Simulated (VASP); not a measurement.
# Sr3Ca (Fm-3m) in VASP: notebook, part 2 of 2

VASP 6.6.1.

## (3) Single point, PBEsol

File INCAR:

```
SYSTEM = Sr3Ca
PREC     = Accurate       ! precision mode
ENCUT    = 500            ! plane-wave cutoff, eV
EDIFF    = 1E-6           ! SCF threshold, eV
ISMEAR   = 1              ! smearing method
SIGMA    = 0.15           ! smearing width, eV
LREAL    = .False.        ! projectors in reciprocal space
LASPH    = .True.         ! aspherical terms in the spheres
NELM     = 120            ! most SCF steps
ALGO     = Normal         ! electronic algorithm
ISIF     = 2              ! what is computed and relaxed
LWAVE    = .False.        ! write WAVECAR
LCHARG   = .True.         ! write CHGCAR
GGA      = PS             ! functional
LELF     = .True.         ! ELF
LVHAR    = .True.       
NBANDS   = 28             ! bands
GGA_COMPAT= .False.
```

File KPOINTS:

```
regular mesh
0
Gamma
  5 5 5
  0 0 0
```

File POSCAR:

```
Sr3Ca
1.0
    0.0000000000      4.7304520000      4.7304520000
    4.7304520000      0.0000000000      4.7304520000
    4.7304520000      4.7304520000      0.0000000000
Sr Ca
3 1
Direct
    0.2500000000      0.2500000000      0.2500000000
    0.7500000000      0.7500000000      0.7500000000
    0.5000000000      0.5000000000      0.5000000000
    0.0000000000      0.0000000000      0.0000000000
```

Potentials or basis: VASP PAW PBE potentials, release 64 (Sr_sv, Ca_sv).

The run is started by

```bash
cat potpaw_PBE.64/Sr_sv/POTCAR potpaw_PBE.64/Ca_sv/POTCAR > POTCAR
mpirun -np 1 vasp_std > vasp.out
```

OUTCAR:

```text
SYSTEM = Sr3Ca
   PREC = Accurate
   ENCUT = 500
   EDIFF = 1E-6
   ISMEAR = 1
   LREAL = .False.
   LASPH = .True.
   NELM = 120
   ISIF = 2
   GGA = PS

 ion  position               nearest neighbor table
   1  0.250  0.250  0.250-   4 4.10   4 4.10   4 4.10   3 4.10   4 4.10   3 4.10   3 4.10   3 4.10
                             2 4.73   2 4.73   2 4.73   2 4.73   2 4.73   2 4.73
   2  0.750  0.750  0.750-   3 4.10   3 4.10   3 4.10   3 4.10   4 4.10   4 4.10   4 4.10   4 4.10
                             1 4.73   1 4.73   1 4.73   1 4.73   1 4.73   1 4.73
   3  0.500  0.500  0.500-   1 4.10   1 4.10   1 4.10   1 4.10   2 4.10   2 4.10   2 4.10   2 4.10

   4  0.000  0.000  0.000-   2 4.10   2 4.10   2 4.10   1 4.10   2 4.10   1 4.10   1 4.10   1 4.10

  LATTYP: Found a face centered cubic cell.
 ALAT       =     9.4609040000

  Lattice vectors:

 A1 = (   0.0000000000,   4.7304520000,   4.7304520000)
 A2 = (   4.7304520000,   0.0000000000,   4.7304520000)
 A3 = (   4.7304520000,   4.7304520000,   0.0000000000)

Analysis of symmetry for initial positions (statically):
=====================================================================
 Subroutine PRICEL returns:
 Original cell was already a primitive cell.
[... 161 lines left out ...]

 val. band max:        1.4860903788   @ k =   0.2000   0.0000   0.0000
 cond. band min:       1.5308146402   @ k =  -0.2000   0.2000   0.0000
 fundamental gap:      0.0447242614
 Fermi energy:         1.5270221193

 k-point     1 :       0.0000    0.0000    0.0000
  band No.  band energies     occupation
      1     -40.7532      2.00000
      2     -34.9846      2.00000
      3     -34.9566      2.00000
      4     -34.9545      2.00000
      5     -21.8024      2.00000
      6     -21.8024      2.00000
[... 299 lines left out ...]
     27       3.1493     -0.00000
     28       3.3144     -0.00000

------------------------ aborting loop because EDIFF is reached ----------------------------------------

  FORCE on cell =-STRESS in cart. coord.  units (eV):
  Direction    XX          YY          ZZ          XY          YZ          ZX
  --------------------------------------------------------------------------------------
  -------------------------------------------------------------------------------------
  Total       -1.5502136     -1.5502136     -1.5502136     -0.0000000     -0.0000000      0.0000000
  in kB      -11.7317880    -11.7317880    -11.7317880     -0.0000000     -0.0000000      0.0000000
  external PRESSURE =     -11.7317880 kB  Pullay stress =       0.0000000 kB

 VOLUME and BASIS-vectors are now :
 -----------------------------------------------------------------------------
  energy-cutoff  :      500.00
  volume of cell :      211.71
      direct lattice vectors                 reciprocal lattice vectors
     0.000000000  4.730452000  4.730452000    -0.105698145  0.105698145  0.105698145
     4.730452000  0.000000000  4.730452000     0.105698145 -0.105698145  0.105698145
     4.730452000  4.730452000  0.000000000     0.105698145  0.105698145 -0.105698145

 POSITION                                       TOTAL-FORCE (eV/Angst)
 -----------------------------------------------------------------------------------
      2.36523      2.36523      2.36523        -0.000000     -0.000000     -0.000000
      7.09568      7.09568      7.09568         0.000000      0.000000      0.000000
      4.73045      4.73045      4.73045        -0.000000      0.000000      0.000000
      0.00000      0.00000      0.00000        -0.000000      0.000000      0.000000
 -----------------------------------------------------------------------------------
    total drift:                               -0.000000     -0.000000     -0.000000

  FREE ENERGIE OF THE ION-ELECTRON SYSTEM (eV)
  ---------------------------------------------------
  free  energy   TOTEN  =        -7.5039717992 eV

  energy  without entropy=       -7.4888721690  energy(sigma->0) =       -7.49893859
```

OSZICAR:

```text
N       E                     dE             d eps       ncg     rms          rms(c)
DAV:   1     0.289030884589E+03    0.28903E+03   -0.18059E+04   576   0.119E+03
DAV:   2     0.159790828024E+02   -0.27305E+03   -0.26943E+03   624   0.307E+02
DAV:   3    -0.590940048918E+01   -0.21888E+02   -0.21336E+02   920   0.636E+01
DAV:   4    -0.742918089405E+01   -0.15198E+01   -0.15093E+01   808   0.155E+01
DAV:   5    -0.750715929595E+01   -0.77978E-01   -0.77952E-01   824   0.274E+00    0.196E+01
DAV:   6    -0.750365311346E+01    0.35062E-02   -0.58038E-02   752   0.172E+00    0.111E+01
DAV:   7    -0.750373414321E+01   -0.81030E-04   -0.50782E-02   700   0.195E+00    0.463E-01
DAV:   8    -0.750383356512E+01   -0.99422E-04   -0.53573E-03   852   0.337E-01    0.171E-01
DAV:   9    -0.750393276948E+01   -0.99204E-04   -0.32355E-04   776   0.761E-02    0.578E-02
DAV:  10    -0.750396625749E+01   -0.33488E-04   -0.29470E-05   708   0.349E-02    0.516E-02
DAV:  11    -0.750397248701E+01   -0.62295E-05   -0.35216E-06   632   0.161E-02    0.744E-03
DAV:  12    -0.750397179916E+01    0.68785E-06   -0.65109E-07   376   0.528E-03
   1 F= -.75039718E+01 E0= -.74989386E+01  d E =-.150996E-01
```

stdout:

```text
POSCAR found type information on POSCAR SrCa
 POSCAR found :  2 types and       4 ions
 scaLAPACK will be used
 -----------------------------------------------------------------------------
|                                                                             |
|                                                                             |
|     You enforced a specific xc type in the INCAR file but a different       |
|     I HOPE YOU KNOW WHAT YOU ARE DOING!                                     |
|                                                                             |
 -----------------------------------------------------------------------------

 LDA part: xc-table for (Slater+PW92), standard interpolation
 POSCAR, INCAR and KPOINTS ok, starting setup
 FFT: planning ... GRIDC
 FFT: planning ... GRID_SOFT
 FFT: planning ... GRID
 WAVECAR not read
 entering main loop
```

Run time: 78 s. Hardware: 1 thread of Intel Xeon Platinum 8488C (Sapphire Rapids), shared host; peak memory 0.35 GiB.

Results:

| Property | Result |
| --- | --- |
| Free energy | -7.5040 eV |
| Pressure | -1.2 GPa |
| Band gap on the k mesh | zero (bands 20 and 21 overlap by 0.19 eV) |

Caveat: the PAW data sets were made with another functional, which shifts forces and pressure a little.

## (4) Single point, PBEsol

File INCAR:

```
SYSTEM = Sr3Ca
PREC = Accurate ; ENCUT = 500
EDIFF = 1E-6 ; ISMEAR = 1
SIGMA = 0.1 ; LREAL = .FALSE.
LASPH = .TRUE. ; NELM = 120
ALGO = Normal ; ISIF = 2
LWAVE = .FALSE. ; LCHARG = .FALSE.
GGA = PS ; NBANDS = 28
GGA_COMPAT = .FALSE.
```

File KPOINTS:

```
Automatic mesh
0
G
  5 5 5
  0 0 0
```

POSCAR is that of step 3.

The run is started by

```bash
cat potpaw_PBE.64/Sr_sv/POTCAR potpaw_PBE.64/Ca_sv/POTCAR > POTCAR
mpirun -np 1 vasp_std > vasp.out
```

It took 64 s on 1 thread of Intel Xeon Platinum 8488C (Sapphire Rapids), shared host; peak memory 0.35 GiB.

It converged, with:

```
Free energy            : -7.4996 eV
Pressure               : -1.2 GPa
Band gap on the k mesh : zero (bands 20 and 21 overlap by 0.19 eV)
```

Levels at points of the mesh, in eV from the Fermi level:
| k point | band 18 | band 19 | band 20 | band 21 | band 22 | band 23 |
| --- | --- | --- | --- | --- | --- | --- |
| (0.00, 0.00, 0.00) | -0.08 | -0.08 | 0.19 | 0.19 | 0.19 | 0.43 |

Caveat: the PAW data sets were made with another functional, which shifts forces and pressure a little.

## (5) Single point, PBEsol

File INCAR:

```
ALGO = Normal ; EDIFF = 1E-6
ENCUT = 500 ; GGA = PS
GGA_COMPAT = F ; ISIF = 2
ISMEAR = 1 ; LASPH = T
LCHARG = F ; LREAL = F
LWAVE = F ; NBANDS = 28
NELM = 120 ; PREC = Accurate
SIGMA = 0.05
```

File KPOINTS:

```
k-points
0
Gamma
  5 5 5
```

POSCAR is that of step 4.

Potentials or basis: VASP PAW PBE potentials, release 64 (Sr_sv, Ca_sv).

The run is started by

```bash
cat potpaw_PBE.64/Sr_sv/POTCAR potpaw_PBE.64/Ca_sv/POTCAR > POTCAR
mpirun -np 1 vasp_std > vasp.out
```

OUTCAR:

```text
EDIFF = 1E-6
   ENCUT = 500
   GGA = PS
   ISIF = 2
   ISMEAR = 1
   LASPH = T
   LREAL = F
   NELM = 120
   PREC = Accurate

 ion  position               nearest neighbor table
   1  0.250  0.250  0.250-   4 4.10   4 4.10   4 4.10   3 4.10   4 4.10   3 4.10   3 4.10   3 4.10
                             2 4.73   2 4.73   2 4.73   2 4.73   2 4.73   2 4.73
   2  0.750  0.750  0.750-   3 4.10   3 4.10   3 4.10   3 4.10   4 4.10   4 4.10   4 4.10   4 4.10
                             1 4.73   1 4.73   1 4.73   1 4.73   1 4.73   1 4.73
   3  0.500  0.500  0.500-   1 4.10   1 4.10   1 4.10   1 4.10   2 4.10   2 4.10   2 4.10   2 4.10

   4  0.000  0.000  0.000-   2 4.10   2 4.10   2 4.10   1 4.10   2 4.10   1 4.10   1 4.10   1 4.10

  LATTYP: Found a face centered cubic cell.
 ALAT       =     9.4609040000

  Lattice vectors:

 A1 = (   0.0000000000,   4.7304520000,   4.7304520000)
 A2 = (   4.7304520000,   0.0000000000,   4.7304520000)
 A3 = (   4.7304520000,   4.7304520000,   0.0000000000)

Analysis of symmetry for initial positions (statically):
=====================================================================
 Subroutine PRICEL returns:
 Original cell was already a primitive cell.

 Routine SETGRP: Setting up the symmetry group for a
 face centered cubic supercell.

 Subroutine GETGRP returns: Found 48 space group operations
 (whereof 48 operations were pure point group operations)
 out of a pool of 48 trial point group operations.

The static configuration has the point symmetry O_h .

Analysis of symmetry for dynamics (positions and initial velocities):
=====================================================================
 Subroutine PRICEL returns:
 Original cell was already a primitive cell.

 Routine SETGRP: Setting up the symmetry group for a
 face centered cubic supercell.

 Subroutine GETGRP returns: Found 48 space group operations
 (whereof 48 operations were pure point group operations)
 out of a pool of 48 trial point group operations.

The dynamic configuration has the point symmetry O_h .

 Subroutine INISYM returns: Found 48 space group operations
 (whereof 48 operations are pure point group operations),
 and found     1 'primitive' translations

----------------------------------------------------------------------------------------

                                     Primitive cell

  volume of cell :     211.7083

  direct lattice vectors                    reciprocal lattice vectors
     0.000000000  4.730452000  4.730452000    -0.105698145  0.105698145  0.105698145
     4.730452000  0.000000000  4.730452000     0.105698145 -0.105698145  0.105698145
     4.730452000  4.730452000  0.000000000     0.105698145  0.105698145 -0.105698145

  length of vectors
     6.689869375  6.689869375  6.689869375     0.183074557  0.183074557  0.183074557

  position of ions in fractional coordinates (direct lattice)
     0.250000000  0.250000000  0.250000000
     0.750000000  0.750000000  0.750000000
     0.500000000  0.500000000  0.500000000
     0.000000000  0.000000000  0.000000000
[... 27 lines left out ...]
     0.000000000  0.000000000  0.000000000

 Subroutine IBZKPT returns following result:
 ===========================================

 Found     10 irreducible k-points:

 Following reciprocal coordinates:
            Coordinates               Weight
  0.000000  0.000000  0.000000      1.000000
  0.200000  0.000000  0.000000      8.000000
  0.400000  0.000000  0.000000      8.000000
  0.200000  0.200000  0.000000      6.000000
  0.400000  0.200000  0.000000     24.000000
 -0.400000  0.200000  0.000000     24.000000
 -0.200000  0.200000  0.000000     12.000000
  0.400000  0.400000  0.000000      6.000000
 -0.400000  0.400000  0.000000     12.000000
 -0.400000  0.400000  0.200000     24.000000
   k-points           NKPTS =     10   k-points in BZ     NKDIM =     10   number of bands    NBANDS=     28
   number of dos      NEDOS =    301   number of ions     NIONS =      4
   total plane-waves  NPLWV = 125000
   dimension x,y,z NGX =    50 NGY =   50 NGZ =   50
   dimension x,y,z NGXF=   100 NGYF=  100 NGZF=  100
   ions per type =               3   1
   NGX,Y,Z   is equivalent  to a cutoff of  12.43, 12.43, 12.43 a.u.
   NGXF,Y,Z  is equivalent  to a cutoff of  24.85, 24.85, 24.85 a.u.
 SYSTEM =  unknown system
   PREC   = accura    normal or accurate (medium, high low for compatibility)
   ISTART =      0    job   : 0-new  1-cont  2-samecut
   ICHARG =      2    charge: 1-file 2-atom 10-const
   ISPIN  =      1    spin polarized calculation?
   LNONCOLLINEAR =      F non collinear calculations
   LSORBIT =      F    spin-orbit coupling
   LASPH  =      T    aspherical Exc in radial PAW
   ENCUT  =  500.0 eV  36.75 Ry    6.06 a.u.  12.20 12.20 12.20*2*pi/ulx,y,z
   NELM   =    120;   NELMIN=  2; NELMDL= -5     # of ELM steps
   EDIFF  = 0.1E-05   stopping-criterion for ELM
   LREAL  =      F    real-space projection
   EDIFFG = 0.1E-04   stopping-criterion for IOM
   NSW    =      0    number of steps for IOM
   IBRION =     -1    ionic relax: 0-MD 1-quasi-New 2-CG
   NFREE  =      0    steps in history (QN), initial steepest desc. (CG)
   ISIF   =      2    stress and relaxation
   ISYM   =      2    0-nonsym 1-usesym 2-fastsym
   POTIM  = 0.5000    time-step for ionic-motion
   TEBEG  =    0.0;   TEEND  =   0.0 temperature during run
   PSTRESS=    0.0 pullay stress
   NELECT =      40.0000    total number of electrons
   NUPDOWN=      -1.0000    fix difference up-down
   EMIN   =  10.00;   EMAX   =-10.00  energy-range for DOS
   EFERMI =   0.00;   METHOD = LEGACY
   ISMEAR =     1;   SIGMA  =   0.05  broadening in eV -4-tet -1-fermi 0-gaus
   EFERMI_NEDOS =   21; number of points for ismear=-14 and -15
   IALGO  =     38    algorithm
   IMIX   =      4    mixing-type and parameters
     AMIX     =   0.40;   BMIX     =  1.00
     AMIX_MAG =   1.60;   BMIX_MAG =  1.00
  volume/ion in A,a.u.               =      52.93       357.17
  Fermi-wavevector in a.u.,A,eV,Ry     =   0.939396  1.775202 12.006671  0.882465
  Thomas-Fermi vector in A             =   2.066704
   LORBIT       =      0    0 simple, 1 ext, 2 COOP (PROOUT), +10 PAW based schemes
   GGA     = PS    functional components
   LHFCALC =     F    Hartree Fock is set to
   AEXX    =    0.0000 exact exchange contribution
   IVDW    =     0    specifies the selected vdW correction
   LEPSILON=     F    determine dielectric tensor
   LRPA    =     F    only Hartree local field effects (RPA)
 non-spin polarized calculation
 Methfessel and Paxton  Order N= 1 SIGMA  =   0.05
  energy-cutoff  :      500.00
  volume of cell :      211.71
 maximum number of plane-waves:      5400
 NGX is ok and might be reduce to    50
   NGX = 25   NGY = 25   NGZ = 25

 number of electron      40.0000001 magnetization

 Free energy of the ion-electron system (eV)
  ---------------------------------------------------
  ext. energy  EPLUGINS =         0.00000000
  ---------------------------------------------------
  free energy    TOTEN  =        -7.49678334 eV

  energy without entropy =       -7.49404913  energy(sigma->0) =       -7.49587193

 E-fermi :   1.5319     XC(G=0):  -7.4417

 val. band max:        1.4873886110   @ k =   0.2000   0.0000   0.0000
 cond. band min:       1.5323250132   @ k =  -0.2000   0.2000   0.0000
 fundamental gap:      0.0449364022
 Fermi energy:         1.5318809517

 k-point     1 :       0.0000    0.0000    0.0000
  band No.  band energies     occupation
      1     -40.7383      2.00000
      2     -34.9794      2.00000
      3     -34.9495      2.00000
      4     -34.9478      2.00000
      5     -21.7887      2.00000
      6     -21.7887      2.00000
[... 299 lines left out ...]
     27       3.1536      0.00000
     28       3.3183      0.00000

------------------------ aborting loop because EDIFF is reached ----------------------------------------

  FORCE on cell =-STRESS in cart. coord.  units (eV):
  Direction    XX          YY          ZZ          XY          YZ          ZX
  --------------------------------------------------------------------------------------
  -------------------------------------------------------------------------------------
  Total       -1.6767459     -1.6767459     -1.6767459      0.0000000      0.0000000      0.0000000
  in kB      -12.6893661    -12.6893661    -12.6893661      0.0000000      0.0000000      0.0000000
  external PRESSURE =     -12.6893661 kB  Pullay stress =       0.0000000 kB

 VOLUME and BASIS-vectors are now :
 -----------------------------------------------------------------------------
  energy-cutoff  :      500.00
  volume of cell :      211.71
      direct lattice vectors                 reciprocal lattice vectors
     0.000000000  4.730452000  4.730452000    -0.105698145  0.105698145  0.105698145
     4.730452000  0.000000000  4.730452000     0.105698145 -0.105698145  0.105698145
     4.730452000  4.730452000  0.000000000     0.105698145  0.105698145 -0.105698145

 POSITION                                       TOTAL-FORCE (eV/Angst)
 -----------------------------------------------------------------------------------
      2.36523      2.36523      2.36523         0.000000      0.000000      0.000000
      7.09568      7.09568      7.09568        -0.000000     -0.000000     -0.000000
      4.73045      4.73045      4.73045         0.000000     -0.000000     -0.000000
      0.00000      0.00000      0.00000         0.000000     -0.000000     -0.000000
 -----------------------------------------------------------------------------------
    total drift:                               -0.000000     -0.000000     -0.000000

  FREE ENERGIE OF THE ION-ELECTRON SYSTEM (eV)
  ---------------------------------------------------
  free  energy   TOTEN  =        -7.4967833393 eV

  energy  without entropy=       -7.4940491255  energy(sigma->0) =       -7.49587193
```

Wall time 67 s (1 thread of Intel Xeon Platinum 8488C (Sapphire Rapids), shared host); peak memory 0.35 GiB.

What came out:

| Item | Value |
| --- | --- |
| Free energy | -7.4968 eV |
| Pressure | -1.3 GPa |
| Band gap on the k mesh | zero (bands 20 and 21 overlap by 0.19 eV) |

Caveat: the PAW data sets were made with another functional, which shifts forces and pressure a little.

## (6) Single point, PBEsol

File INCAR:

```
SYSTEM = Sr3Ca
PREC = Accurate ; ENCUT = 500
EDIFF = 1E-6 ; ISMEAR = 1
SIGMA = 0.025 ; LREAL = .FALSE.
LASPH = .TRUE. ; NELM = 120
ALGO = Normal ; ISIF = 2
LWAVE = .FALSE. ; LCHARG = .FALSE.
GGA = PS ; NBANDS = 28
GGA_COMPAT = .FALSE.
```

File KPOINTS:

```
regular mesh
0
G
  5 5 5
  0 0 0
```

POSCAR is that of step 5.

Potentials or basis: VASP PAW PBE potentials, release 64 (Sr_sv, Ca_sv).

The run is started by

```bash
cat potpaw_PBE.64/Sr_sv/POTCAR potpaw_PBE.64/Ca_sv/POTCAR > POTCAR
mpirun -np 1 vasp_std > vasp.out
```

Wall time 82 s (1 thread of Intel Xeon Platinum 8488C (Sapphire Rapids), shared host); peak memory 0.35 GiB.

It converged, with:

```
Free energy            : -7.4951 eV
Pressure               : -1.3 GPa
Band gap on the k mesh : zero (bands 20 and 21 overlap by 0.19 eV)
```

Levels at points of the mesh, in eV from the Fermi level:
| k point | band 18 | band 19 | band 20 | band 21 | band 22 | band 23 |
| --- | --- | --- | --- | --- | --- | --- |
| (0.00, 0.00, 0.00) | -0.09 | -0.09 | 0.19 | 0.19 | 0.19 | 0.43 |

Caveat: the PAW data sets were made with another functional, which shifts forces and pressure a little.

## (7) The runs side by side

| smearing | gap on the mesh (eV) | pressure (GPa) |
| --- | --- | --- |
| methfessel-paxton 0.25 eV | none | -1.1 |
| methfessel-paxton 0.15 eV | none | -1.2 |
| methfessel-paxton 0.1 eV | none | -1.2 |
| methfessel-paxton 0.05 eV | none | -1.3 |
| methfessel-paxton 0.025 eV | none | -1.3 |

Alike in all rows: task single point; level PBEsol; potentials or basis VASP PAW PBE potentials, release 64 (Sr_sv, Ca_sv); no spin polarisation; cell as given; k mesh 5 × 5 × 5; cutoff (eV) 500.

Caveats: the PAW data sets were made with another functional, which shifts forces and pressure a little; so wide a smearing shifts energies and pressures (at least some runs).

Absolute energies hang on the potentials; compare differences alone.

The gap in the log of VASP goes by the Fermi energy; the results here count the filled bands.